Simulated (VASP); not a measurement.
# PbS: relaxation of the cell

PbS, Fm-3m (no. 225), 2 atoms in the cell. R2SCAN; PAW potentials Pb_d, S (PBE set).

## Input

INCAR.step1:
```
PREC = Accurate
ENCUT = 470
EDIFF = 1E-8
ISMEAR = 0
SIGMA = 0.02
LREAL = F
LASPH = T
ALGO = Normal
NELM = 120
LWAVE = F
LCHARG = F
METAGGA = R2SCAN
LMIXTAU = T
IBRION = 2
ISIF = 3
NSW = 60
EDIFFG = -0.005
KPAR = 4
```

INCAR.step2, as INCAR.step1 but for:
```
- IBRION = 2
- EDIFFG = -0.005
+ IBRION = 1
+ EDIFFG = -0.001
```

KPOINTS:
```
k-points
0
Gamma
  10 10 10
```

POSCAR.step1:
```
PbS
1.0
    0.0000000000      2.9657500000      2.9657500000
    2.9657500000      0.0000000000      2.9657500000
    2.9657500000      2.9657500000      0.0000000000
Pb S
1 1
Direct
    0.0000000000      0.0000000000      0.0000000000
    0.5000000000      0.5000000000      0.5000000000
```

Commands (each step's output is kept before the next begins):
```
cat potpaw_PBE.64/Pb_d/POTCAR potpaw_PBE.64/S/POTCAR > POTCAR
cp INCAR.step1 INCAR
cp POSCAR.step1 POSCAR
mpirun -np 4 vasp_std > vasp.out
cp CONTCAR POSCAR
cp INCAR.step2 INCAR
mpirun -np 4 vasp_std > vasp.out
```

## Result

- Volume (A^3): 53.312
- Pressure left (GPa): 0.00
- Ionic steps: 4
- SCF steps in all: 82

Ionic steps (each pass sets up its plane waves anew for its first cell):

| Pass | Step | Energy (eV) | Volume (A^3/atom) | Pressure (GPa) | SCF steps |
|---|---|---|---|---|---|
| 1 | 1 | -65.60698 | 26.0858 | 1.31 | 23 |
| 1 | 2 | -65.61076 | 26.9018 | -0.52 | 18 |
| 1 | 3 | -65.61156 | 26.6562 | 0.00 | 17 |
| 2 | 4 | -65.61193 | 26.6562 | -0.00 | 24 |

The volume after each pass is 26.6562, 26.6562 A^3/atom.

VASP 6.6.1 took 128 s on 4 cores (Intel Xeon 6975P-C (Granite Rapids)), a shared host.
